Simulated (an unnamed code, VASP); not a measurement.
# Ti7O16 (V_Ti): VASP beside the unnamed code

Wanted: the spread between two codes on one cell, functional and k mesh. The cell is taken from a series of runs on this material, whose earlier steps may have relaxed, scaled, displaced or heated it; both programs get it as it stands.

Program: the unnamed code. Level of theory: plane waves, with VASP 6.6.1 beside it; HSE06. Results are calculated unless marked as measured.

## Step 1: The structure

The cell holds 23 atoms: 7 Ti and 16 O. Cell: a = 7.598 Å, b = 7.598 Å, c = 5.543 Å, α = 110.0°, β = 110.0°, γ = 90.0°. It derives from TiO2 (TiO2 (I4_1/amd)). Nearest the centre at fractional (0.375, 0.625, 0.500): O15 at 1.88 Å, O13 at 1.96 Å, O12 at 2.12 Å, O21 at 2.13 Å, O14 at 2.44 Å, O11 at 2.58 Å, Ti4 at 2.94 Å, Ti3 at 2.95 Å.

Coordinates:

```cif
data_structure
_symmetry_space_group_name_H-M 'P 1'
_symmetry_Int_Tables_number 1
_cell_length_a 7.5984
_cell_length_b 7.5984
_cell_length_c 5.5433
_cell_angle_alpha 110.040
_cell_angle_beta 110.040
_cell_angle_gamma 90.000
_cell_volume 279.95
loop_
_atom_site_label
_atom_site_type_symbol
_atom_site_fract_x
_atom_site_fract_y
_atom_site_fract_z
_atom_site_occupancy
Ti1 Ti 0.98336 0.99730 0.99646 1
Ti2 Ti 0.35421 0.09416 0.50602 1
Ti3 Ti 0.01231 0.52028 0.02985 1
Ti4 Ti 0.47562 0.98195 0.97624 1
Ti5 Ti 0.88613 0.15363 0.52164 1
Ti6 Ti 0.52544 0.47894 0.03209 1
Ti7 Ti 0.88078 0.63651 0.49057 1
O8 O 0.43413 0.21654 0.91983 1
O9 O 0.09596 0.12591 0.41552 1
O10 O 0.26560 0.99846 0.09568 1
O11 O 0.49989 0.31830 0.55012 1
O12 O 0.40850 0.67604 0.91488 1
O13 O 0.09952 0.61076 0.39768 1
O14 O 0.29249 0.58528 0.01610 1
O15 O 0.41120 0.88983 0.60840 1
O16 O 0.99417 0.24340 0.92822 1
O17 O 0.59313 0.15472 0.45320 1
O18 O 0.75234 0.01121 0.10528 1
O19 O 0.89828 0.40687 0.58556 1
O20 O 0.97840 0.74090 0.90738 1
O21 O 0.62081 0.57993 0.39499 1
O22 O 0.77706 0.55103 0.06144 1
O23 O 0.87970 0.91500 0.59686 1
```

## Step 2: VASP: single point, HSE06

A single point takes one fixed geometry, so differences don't come from the geometry; what else differs is listed under the comparison.

Lines of VASP's logs that name or quote its potential files are left out.

The run reads the wave functions of an earlier VASP run, which isn't shown here.

INCAR reads:

```
SYSTEM = Ti7O16
PREC = Accurate
ENCUT = 520
EDIFF = 1E-06
NELM = 100
ISMEAR = -1
SIGMA = 0.01
LREAL = Auto
ALGO = Normal
LHFCALC = .TRUE.
AEXX = 0.25
GGA = PE
HFSCREEN = 0.208
LASPH = .TRUE.
NBANDS = 113
PRECFOCK = Fast
LORBIT = 11
LWAVE = .FALSE.
LCHARG = .FALSE.
ISIF = 2
```

POSCAR reads:

```
Ti7O16
1.0
    0.0000000000     -7.5984101498      0.0000000000
    7.5984101498      0.0000000000      0.0000000000
   -1.8996025374      1.8996025374      4.8488570437
Ti O
7 16
Direct
    0.9833618269      0.9973048483      0.9964579231
    0.3542113934      0.0941636121      0.5060192645
    0.0123059636      0.5202756021      0.0298498985
    0.4756164260      0.9819498845      0.9762399259
    0.8861275200      0.1536263572      0.5216442705
    0.5254362140      0.4789395053      0.0320850410
    0.8807757823      0.6365088239      0.4905660483
    0.4341291937      0.2165383712      0.9198296561
    0.0959637805      0.1259076588      0.4155216641
    0.2655978157      0.9984562704      0.0956761662
    0.4998899106      0.3182970278      0.5501155343
    0.4084981302      0.6760381349      0.9148788007
    0.0995240392      0.6107551688      0.3976802761
    0.2924930513      0.5852778476      0.0160992143
    0.4112047871      0.8898272618      0.6083964160
    0.9941700732      0.2434041784      0.9282195295
    0.5931255972      0.1547244718      0.4532013714
    0.7523367940      0.0112148774      0.1052755585
    0.8982786204      0.4068694955      0.5855614978
    0.9783951484      0.7408990037      0.9073835504
    0.6208079727      0.5799258729      0.3949910560
    0.7770631441      0.5510346212      0.0614388563
    0.8796958245      0.9149996198      0.5968573300
```

KPOINTS reads:

```
Automatic mesh
0
Gamma
1 1 1
0 0 0
```

Potentials, in the order of the species: Ti_sv and O (PBE family, release 64).

Command:

```sh
export OMP_NUM_THREADS=4
mpirun -np 1 vasp_gam
```

Numbers of over 12 decimals in the logs are rounded to 6 here.

Output:

```text
[banner, memory and clock lines left out]
running    1 mpi-ranks, on    1 nodes
 distrk:  each k-point on    1 cores,    1 groups
 distr:  one band on    1 cores,    1 groups
 Offloading initialized ...    1 GPUs detected
 POSCAR found type information on POSCAR TiO
 POSCAR found :  2 types and      23 ions
 LDA part: xc-table for (Slater+PW92), standard interpolation
 found WAVECAR, reading the header
 POSCAR, INCAR and KPOINTS ok, starting setup
 FFT: planning ... GRIDC
 FFT: planning ... GRID_SOFT
 FFT: planning ... GRID
 reading WAVECAR
 the WAVECAR file was read successfully
 initial charge from wavefunction
 entering main loop
       N       E                     dE             d eps       ncg     rms          rms(c)
DAV:   1    -0.244192915090E+03   -0.24419E+03   -0.99835E+00   260   0.158E+01    0.829E+00
DAV:   2    -0.243293228406E+03    0.89969E+00   -0.26683E+00   316   0.119E+01    0.252E+00
DAV:   3    -0.243407323964E+03   -0.11410E+00   -0.75684E-01   316   0.368E+00    0.205E+00
DAV:   4    -0.243366318490E+03    0.41005E-01   -0.20904E-01   324   0.247E+00    0.807E-01
DAV:   5    -0.243376619117E+03   -0.10301E-01   -0.33911E-02   260   0.722E-01    0.539E-01
DAV:   6    -0.243374128750E+03    0.24904E-02   -0.86273E-03   324   0.535E-01    0.272E-01
DAV:   7    -0.243374905407E+03   -0.77666E-03   -0.23588E-03   283   0.220E-01    0.196E-01
DAV:   8    -0.243374835446E+03    0.69962E-04   -0.74156E-04   307   0.172E-01    0.998E-02
DAV:   9    -0.243374915745E+03   -0.80299E-04   -0.17357E-04   267   0.623E-02    0.610E-02
DAV:  10    -0.243374927209E+03   -0.11465E-04   -0.48384E-05   323   0.363E-02    0.374E-02
DAV:  11    -0.243374940268E+03   -0.13059E-04   -0.18857E-05   275   0.213E-02    0.240E-02
DAV:  12    -0.243374944989E+03   -0.47205E-05   -0.46167E-06   227   0.125E-02    0.142E-02
DAV:  13    -0.243374947614E+03   -0.26251E-05   -0.17411E-06   163   0.684E-03    0.853E-03
DAV:  14    -0.243374948928E+03   -0.13147E-05   -0.65362E-07   148   0.430E-03    0.542E-03
DAV:  15    -0.243374949648E+03   -0.71939E-06   -0.40527E-07   147   0.333E-03
   1 F= -.24337495E+03 E0= -.24337495E+03  d E =0.000000E+00
```

From OUTCAR (step 2):

```text
ion  position               nearest neighbor table
   1  0.983  0.997  0.996-  20 1.84  23 1.94  10 2.02  18 2.03  16 2.04   9 2.04
   2  0.354  0.094  0.506-  15 1.83   9 1.89  11 1.93  10 1.99  17 2.01   8 2.02   4 2.87
   3  0.012  0.520  0.030-  13 1.78  22 1.86  16 1.97  20 2.00  19 2.15  14 2.22   7 2.92
   4  0.476  0.982  0.976-  15 1.80  10 1.92   8 1.92  18 1.96  12 2.26  17 2.35   2 2.87
   5  0.886  0.154  0.522-  19 1.83   9 1.87  16 1.97  23 2.00  18 2.05  17 2.13
   6  0.525  0.479  0.032-  21 1.76   8 1.92  22 1.93  12 1.93  14 1.93   7 2.90
   7  0.881  0.637  0.491-  21 1.87  13 1.89  19 1.98  23 1.99  20 2.02  22 2.09   6 2.90   3 2.92

  LATTYP: Found a base centered monoclinic cell.
 ALAT       =    10.7457746863
 B/A-ratio  =     1.0000000000
 C/A-ratio  =     0.5158604145
 COS(beta)  =    -0.4846272227

 Subroutine GETGRP returns: Found  1 space group operations
 (whereof  1 operations were pure point group operations)

The static configuration has the point symmetry C_1 .

 Found      1 irreducible k-points:

   k-points           NKPTS =      1   k-points in BZ     NKDIM =      1   number of bands    NBANDS=    113

   dimension x,y,z NGX =    60 NGY =   60 NGZ =   42
   dimension x,y,z NGXF=   120 NGYF=  120 NGZF=   84

   ENCUT  =  520.0 eV  38.22 Ry    6.18 a.u.  14.13 14.13 10.31*2*pi/ulx,y,z

   NELECT =     180.0000    total number of electrons

 k-points in reciprocal lattice and weights: Automatic mesh
   0.00000000  0.00000000  0.00000000       1.000

  exchange ACFDT corr.  =         0.00000000  see jH, gK, PRB 81, 115126

 average (electrostatic) potential at core
       1 -73.5052       2 -73.1286       3 -73.0308       4 -73.3190       5 -73.3449
       6 -72.6171       7 -72.9541       8 -65.4584       9 -65.7322      10 -65.1060
      11 -66.3528      12 -66.4023      13 -64.6980      14 -66.1569      15 -65.2171
      16 -65.0540      17 -67.0549      18 -65.2184      19 -64.8960      20 -65.0751
      21 -64.7195      22 -65.2374      23 -65.0862

 E-fermi :   2.1967

 k-point     1 :       0.0000    0.0000    0.0000
  band No.  band energies     occupation
    ...
     86       0.7362      2.00000
     87       0.9847      2.00000
     88       1.2597      2.00000
     89       1.4515      2.00000
     90       1.8145      2.00000
     91       5.6804      0.00000
     92       6.0183      0.00000
     93       6.1741      0.00000
     94       6.2065      0.00000
     95       6.3741      0.00000
    ...

  Total      -14.6981609    -12.6643214     -6.8346314      1.3171195     -2.9480724     -0.7200864
  in kB      -84.1179607    -72.4782438    -39.1147748      7.5379094    -16.8718959     -4.1210733
  external PRESSURE =     -65.2369931 kB  Pullay stress =       0.0000000 kB

  energy-cutoff  :      520.00
  volume of cell :      279.95
      direct lattice vectors                 reciprocal lattice vectors
     0.000000000 -7.598410150  0.000000000     0.000000000 -0.131606478  0.051558542
     7.598410150  0.000000000  0.000000000     0.131606478  0.000000000  0.051558542
    -1.899602537  1.899602537  4.848857044    -0.000000000  0.000000000  0.206234168

 POSITION                                       TOTAL-FORCE (eV/Angst)
 -----------------------------------------------------------------------------------
      5.68506     -5.57911      4.83168        -0.105664     -0.045996     -0.171674
     -0.24574     -1.73021      2.45362         0.002327     -0.210824     -0.070624
      3.89656     -0.03680      0.14474         0.206204      0.159634      0.214956
      5.60679     -1.75946      4.73365         0.073070      0.093887     -0.281765
      0.17640     -5.74224      2.52938         0.108342      0.001395      0.101590
      3.57823     -3.93153      0.15558         0.383021      0.099127      0.481899
      3.90457     -5.76062      2.37868        -0.121697      0.030676      0.062079
     -0.10196     -1.55138      4.46012        -0.127367     -0.154514     -0.230225
      0.16737      0.06015      2.01481        -0.156082      0.044747     -0.111823
      7.40493     -1.83637      0.46392         0.052690     -0.053355      0.196321
      1.37355     -2.75337      2.66743        -0.559200     -0.075625     -0.104311
      3.39891     -1.36603      4.43612        -0.375633      0.201417      0.269931
      3.88533     -0.00079      1.92829        -0.017515      0.387344     -0.524436
      4.41660     -2.19190      0.07806         0.054129     -0.480057     -0.162436
      5.60556     -1.96879      2.95003         0.487239      0.131708      0.480371
      0.08624     -5.79086      4.50080        -0.008905      0.060753     -0.272932
      0.31476     -3.64591      2.19751         0.175562      0.329308      0.100163
     -0.11477     -5.51658      0.51047         0.117718     -0.052973      0.138373
      1.97923     -5.71316      2.83930        -0.181639     -0.055005      0.082402
      3.90599     -5.71058      4.39977         0.119869      0.044681     -0.119312
      3.65619     -3.96683      1.91526         0.028721     -0.338771     -0.588894
      4.07028     -5.78774      0.29791        -0.230053     -0.031927      0.238661
      5.81875     -5.55050      2.89408         0.074864     -0.085631      0.271686
 -----------------------------------------------------------------------------------
    total drift:                                0.002486     -0.012960      0.003424

  FREE ENERGIE OF THE ION-ELECTRON SYSTEM (eV)
  ---------------------------------------------------
  free  energy   TOTEN  =      -243.3749496478 eV

  energy  without entropy=     -243.3749496478  energy(sigma->0) =     -243.37494965

 total charge
# of ion       s       p       d       tot
------------------------------------------
    1        2.217   6.277   1.622  10.116
    2        2.226   6.311   1.756  10.293
    3        2.224   6.276   1.701  10.202
    4        2.221   6.258   1.703  10.182
    5        2.226   6.299   1.660  10.185
    6        2.234   6.293   1.829  10.355
    7        2.216   6.289   1.672  10.176
    8        1.572   3.538   0.000   5.110
    9        1.576   3.559   0.000   5.135
   10        1.572   3.523   0.000   5.095
   11        1.603   3.333   0.000   4.936
   12        1.590   3.348   0.000   4.938
   13        1.595   3.464   0.000   5.059
   14        1.581   3.384   0.000   4.965
   15        1.597   3.467   0.000   5.064
   16        1.570   3.513   0.000   5.082
   17        1.577   3.421   0.000   4.998
   18        1.568   3.499   0.000   5.067
   19        1.576   3.527   0.000   5.103
   20        1.576   3.541   0.000   5.118
   21        1.599   3.472   0.000   5.071
   22        1.577   3.524   0.000   5.101
   23        1.571   3.524   0.000   5.095
--------------------------------------------------
tot         40.863  99.639  11.943 152.445
```

The run ends at a pressure of -6.52 GPa, with forces up to 0.70 eV/Å.

(Part 1 of 2 ends here.)

[Lines on the potential files, build, host, timing and source positions are cut from VASP's logs without a mark.]

[Logs are printed without paths, hosts, clocks, repeated set-up lines and the standing remarks that a program may print on its own settings, such as how far it seeks lower states.]

[Hosts, paths, dates, database ids (printed as entryN), source tags and the programs' standing remarks are cut or masked in the printed files.]

[VASP runs that did not converge can be left out without a line of their own.]
